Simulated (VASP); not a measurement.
## BaMg2P2 (strained database structure), PBE single-point calculation: VASP's output and the unnamed code's

POSCAR

```
Ba Mg P
 1.0000000000000000
     4.1293149611847850    0.0000000000000000    0.0000000000000000
    -2.0646574805923925    3.5760916566131771    0.0000000000000000
     0.0000000000000000    0.0000000000000000    7.1909945083000002
 Ba  Mg  P
   1   2   2
Cartesian
 -0.0000000000000000  0.0000000000000000 -0.0000000000000000
  2.0646574805923921  1.1920305522043921  2.7069249224180374
 -0.0000000000000001  2.3840611044087843  4.4840695858819624
  2.0646574805923921  1.1920305522043921  5.2248845327799929
 -0.0000000000000001  2.3840611044087843  1.9661099755200062
```

VASP ran with the recommended PBE PAW datasets (24 valence electrons in the cell).

From OUTCAR

```
k-points           NKPTS =     69   k-points in BZ     NKDIM =     69   number of bands    NBANDS=     20

   NELECT =      24.0000    total number of electrons

   dimension x,y,z NGX =    32 NGY =   32 NGZ =   54
   dimension x,y,z NGXF=    64 NGYF=   64 NGZF=  108

  energy-cutoff  :      520.00
  volume of cell :      106.19
      direct lattice vectors                 reciprocal lattice vectors
     4.129314961  0.000000000  0.000000000     0.242170919  0.139817445  0.000000000
    -2.064657481  3.576091657  0.000000000     0.000000000  0.279634891  0.000000000
     0.000000000  0.000000000  7.190994508     0.000000000  0.000000000  0.139062823

 k-points in reciprocal lattice and weights: KPOINTS created by Atomic Simulation Env
   0.00000000  0.00000000  0.00000000       0.002
   0.08333333  0.00000000  0.00000000       0.010
   0.16666667  0.00000000  0.00000000       0.010
   0.25000000  0.00000000  0.00000000       0.010
   0.33333333  0.00000000  0.00000000       0.010
   0.41666667 -0.00000000  0.00000000       0.010
   0.50000000  0.00000000  0.00000000       0.005
   0.08333333  0.08333333  0.00000000       0.010
   ...

 E-fermi :   4.2341

 k-point     1 :       0.0000    0.0000    0.0000
  band No.  band energies     occupation
      1     -22.7805      2.00000
      2      -8.7651      2.00000
      3      -7.7901      2.00000
      4      -7.7901      2.00000
      5      -6.3197      2.00000
      6      -4.3858      2.00000
      7       0.1720      2.00000
      8       2.8009      2.00000
      9       2.8009      2.00000
     10       3.8149      2.00000
     11       3.8149      2.00000
     12       3.8337      2.00000
     13       5.9690      0.00000
     14       7.0826      0.00000
     15       7.1886      0.00000
     16       7.3740      0.00000
     17       7.3740      0.00000
     18       7.8389      0.00000
     19       7.8389      0.00000
     20       9.1767      0.00000

 k-point     2 :       0.0833    0.0000    0.0000
  band No.  band energies     occupation
      1     -22.7745      2.00000
      2      -8.7338      2.00000
      3      -7.8995      2.00000
      4      -7.8050      2.00000
      5      -6.2171      2.00000
      6      -4.4144      2.00000
      7       0.2748      2.00000
      8       2.6099      2.00000
      9       2.7905      2.00000
     10       3.3837      2.00000
     11       3.7089      2.00000
     12       3.7324      2.00000
     13       6.0432      0.00000
     14       6.8426      0.00000
     15       7.4793      0.00000
     16       7.5472      0.00000
     17       7.6863      0.00000
     18       7.9439      0.00000
     19       8.1864      0.00000
     20       9.0378      0.00000

 k-point     3 :       0.1667    0.0000    0.0000
  band No.  band energies     occupation
      1     -22.7582      2.00000
      2      -8.6461      2.00000
      3      -8.1533      2.00000
      4      -7.8454      2.00000
      5      -5.9699      2.00000
      6      -4.4957      2.00000
      7       0.5412      2.00000
      8       2.1440      2.00000
      9       2.5875      2.00000
     10       2.7564      2.00000
     11       3.4518      2.00000
     12       3.4565      2.00000
     13       6.0012      0.00000
     14       6.6669      0.00000
     15       7.7169      0.00000
     16       8.0830      0.00000
     17       8.3622      0.00000
     18       8.4242      0.00000
     19       8.6062      0.00000
     20       9.4731      0.00000

 k-point     4 :       0.2500    0.0000    0.0000
  band No.  band energies     occupation
      1     -22.7357      2.00000
      2      -8.5395      2.00000
      3      -8.4193      2.00000
      4      -7.8994      2.00000
      5      -5.6636      2.00000
      6      -4.6143      2.00000
      7       0.8266      2.00000
      8       1.3869      2.00000
      9       2.1586      2.00000
     10       2.7002      2.00000
     11       3.0855      2.00000
     12       3.1693      2.00000
     13       5.5261      0.00000
     14       7.0791      0.00000
     15       8.1328      0.00000
     16       8.3935      0.00000
     17       8.6321      0.00000
     18       8.9895      0.00000
     19       9.3600      0.00000
     20      10.3570      0.00000

 ...

  Total        8.8338453      8.8338453      8.9691077      0.0000000      0.0000000     -0.0000000
  in kB      133.2860706    133.2860706    135.3269248      0.0000000      0.0000000     -0.0000000
  external PRESSURE =     133.9663553 kB  Pullay stress =       0.0000000 kB

 POSITION                                       TOTAL-FORCE (eV/Angst)
 -----------------------------------------------------------------------------------
      0.00000      0.00000      0.00000         0.000000      0.000000      0.000000
      2.06466      1.19203      2.70692        -0.000000      0.000000     -0.022223
      0.00000      2.38406      4.48407         0.000000     -0.000000      0.022223
      2.06466      1.19203      5.22488         0.000000      0.000000      0.075295
      0.00000      2.38406      1.96611        -0.000000     -0.000000     -0.075295
 -----------------------------------------------------------------------------------
    total drift:                               -0.000000      0.000000     -0.000000

  FREE ENERGIE OF THE ION-ELECTRON SYSTEM (eV)
  ---------------------------------------------------
  free  energy   TOTEN  =       -19.6713937375 eV

  energy  without entropy=      -19.6713937375  energy(sigma->0) =      -19.67139374
```

Each program uses its own PAW datasets. VASP's cell holds 24 valence electrons and the unnamed code's 40. The unnamed code's stress includes a Pulay correction; VASP's doesn't.

**Question.** What does the unnamed code give for the same cell and level of theory?

**Answer.** gap between bands v and c 0.99 eV; least direct gap 1.50 eV; pressure 12.9 GPa; largest force 0.18 eV/Å.

The unnamed code printed

```
SCF 1 converged in 7 iterations: F = -11312.654274 eV  dr2 = 3.94e-8
  greatest PAW one-centre occupation: 1.000 electrons in one spin orbital (limit 2), on the Mg atom at site 2 (counted from 0), in its partial waves of l = 0
NSCF: frozen V_eff on 8 k-points
SCF converged after 7 iterations
Free energy (F): -11312.654274 eV
Harris-Foulkes:  -11312.654274 eV  (|F-HF|=3.40e-8)
Internal energy: -11312.654274 eV  (E = F + TS)
E sigma→0 (E₀):  -11312.654274 eV
Fermi energy:    8.407258 eV
--- Per-component energies (eV) ---
  E_band       = -658.077953
  E_kinetic    = 472.334299
  E_local      = -3761.991624  (includes V_loc(G=0)·N_el)
  E_nonlocal   = 317.761538
  E_hartree    = 1379.429154
  E_xc         = -355.615431
  E_vxc        = -340.677943  (∫ρ·V_xc dr)
  E_paw        = -6948.609395  (= ΣΔE_a)
  E_vpaw       = -104.358523  (= ΣTr[D̂ρ^β])
  E_aug_tail   = -0.000001  (compensation charges beyond the density's cutoff)
  E_ewald      = -2415.962815
  E_smearing   = -0.000000  (= −TS)
  E_closure    = -0.000000  (closes the sum)
  Σ components = -11312.654274   (vs F -11312.654274, Δ=0.00e0)
--- Forces (eV/Å), atoms counted from 1 ---
  atom   1  Ba     0.00000000    -0.00000000     0.00000000
  atom   2  Mg     0.00000000     0.00000000    -0.04126408
  atom   3  Mg     0.00000000    -0.00000000     0.04126408
  atom   4  P     -0.00000000     0.00000000     0.17544842
  atom   5  P      0.00000000    -0.00000000    -0.17544842
  max |Σ_I F_I| component: 5.55e-17 eV/Å
--- Stress (GPa, compression-positive) ---
       12.791140       0.000000       0.000000
       -0.000000      12.791140       0.000000
        0.000000       0.000000      12.990726
  P = ⅓ Tr σ = 12.8577 GPa (128.577 kbar)
--- Band table (eV; the first three rows and the last of 69) ---
  k-point 0: bands = ["-66.6130", "-66.6088", "-33.3848", "-33.3692", "-33.3692", "-33.3682", "-33.3542", "-33.3542", "-18.5374", "-4.5525", "-3.5546", "-3.5546", "-2.1699", "-0.2231", "4.3424", "6.9561", "6.9561", "7.9038", "7.9038", "7.9169", "10.1523", "11.0883", "11.3429", "11.5600", "11.5600"]
  k-point 1: bands = ["-66.6130", "-66.6088", "-33.3848", "-33.3692", "-33.3692", "-33.3682", "-33.3542", "-33.3542", "-18.5374", "-4.5969", "-3.5545", "-3.5545", "-1.9045", "-0.5551", "4.7521", "7.0548", "7.0548", "7.1347", "7.7240", "7.7240", "10.4613", "11.3814", "11.3814", "11.4067", "11.7378"]
  k-point 2: bands = ["-66.6130", "-66.6088", "-33.3848", "-33.3692", "-33.3692", "-33.3682", "-33.3542", "-33.3542", "-18.5373", "-4.6380", "-3.5544", "-3.5544", "-1.3183", "-1.2007", "5.4670", "6.1975", "7.2552", "7.2552", "7.4496", "7.4496", "10.4785", "11.2475", "11.2475", "11.6698", "12.7244"]
  k-point 68: bands = ["-66.6109", "-66.6109", "-33.3827", "-33.3827", "-33.3728", "-33.3565", "-33.3565", "-33.3523", "-18.4351", "-4.3521", "-4.3521", "-3.9218", "-0.7190", "-0.7190", "4.9615", "4.9615", "5.5545", "5.9213", "6.4908", "6.4908", "10.8780", "10.8780", "12.2429", "12.7832", "14.2523"]
```

The PBE single point behind this (5 atoms in its input) needed 2 min of wall time on one MPI rank of Intel Xeon Platinum 8488C. Launch command: `mpirun -np 1 vasp_std`. The host was shared with other jobs.
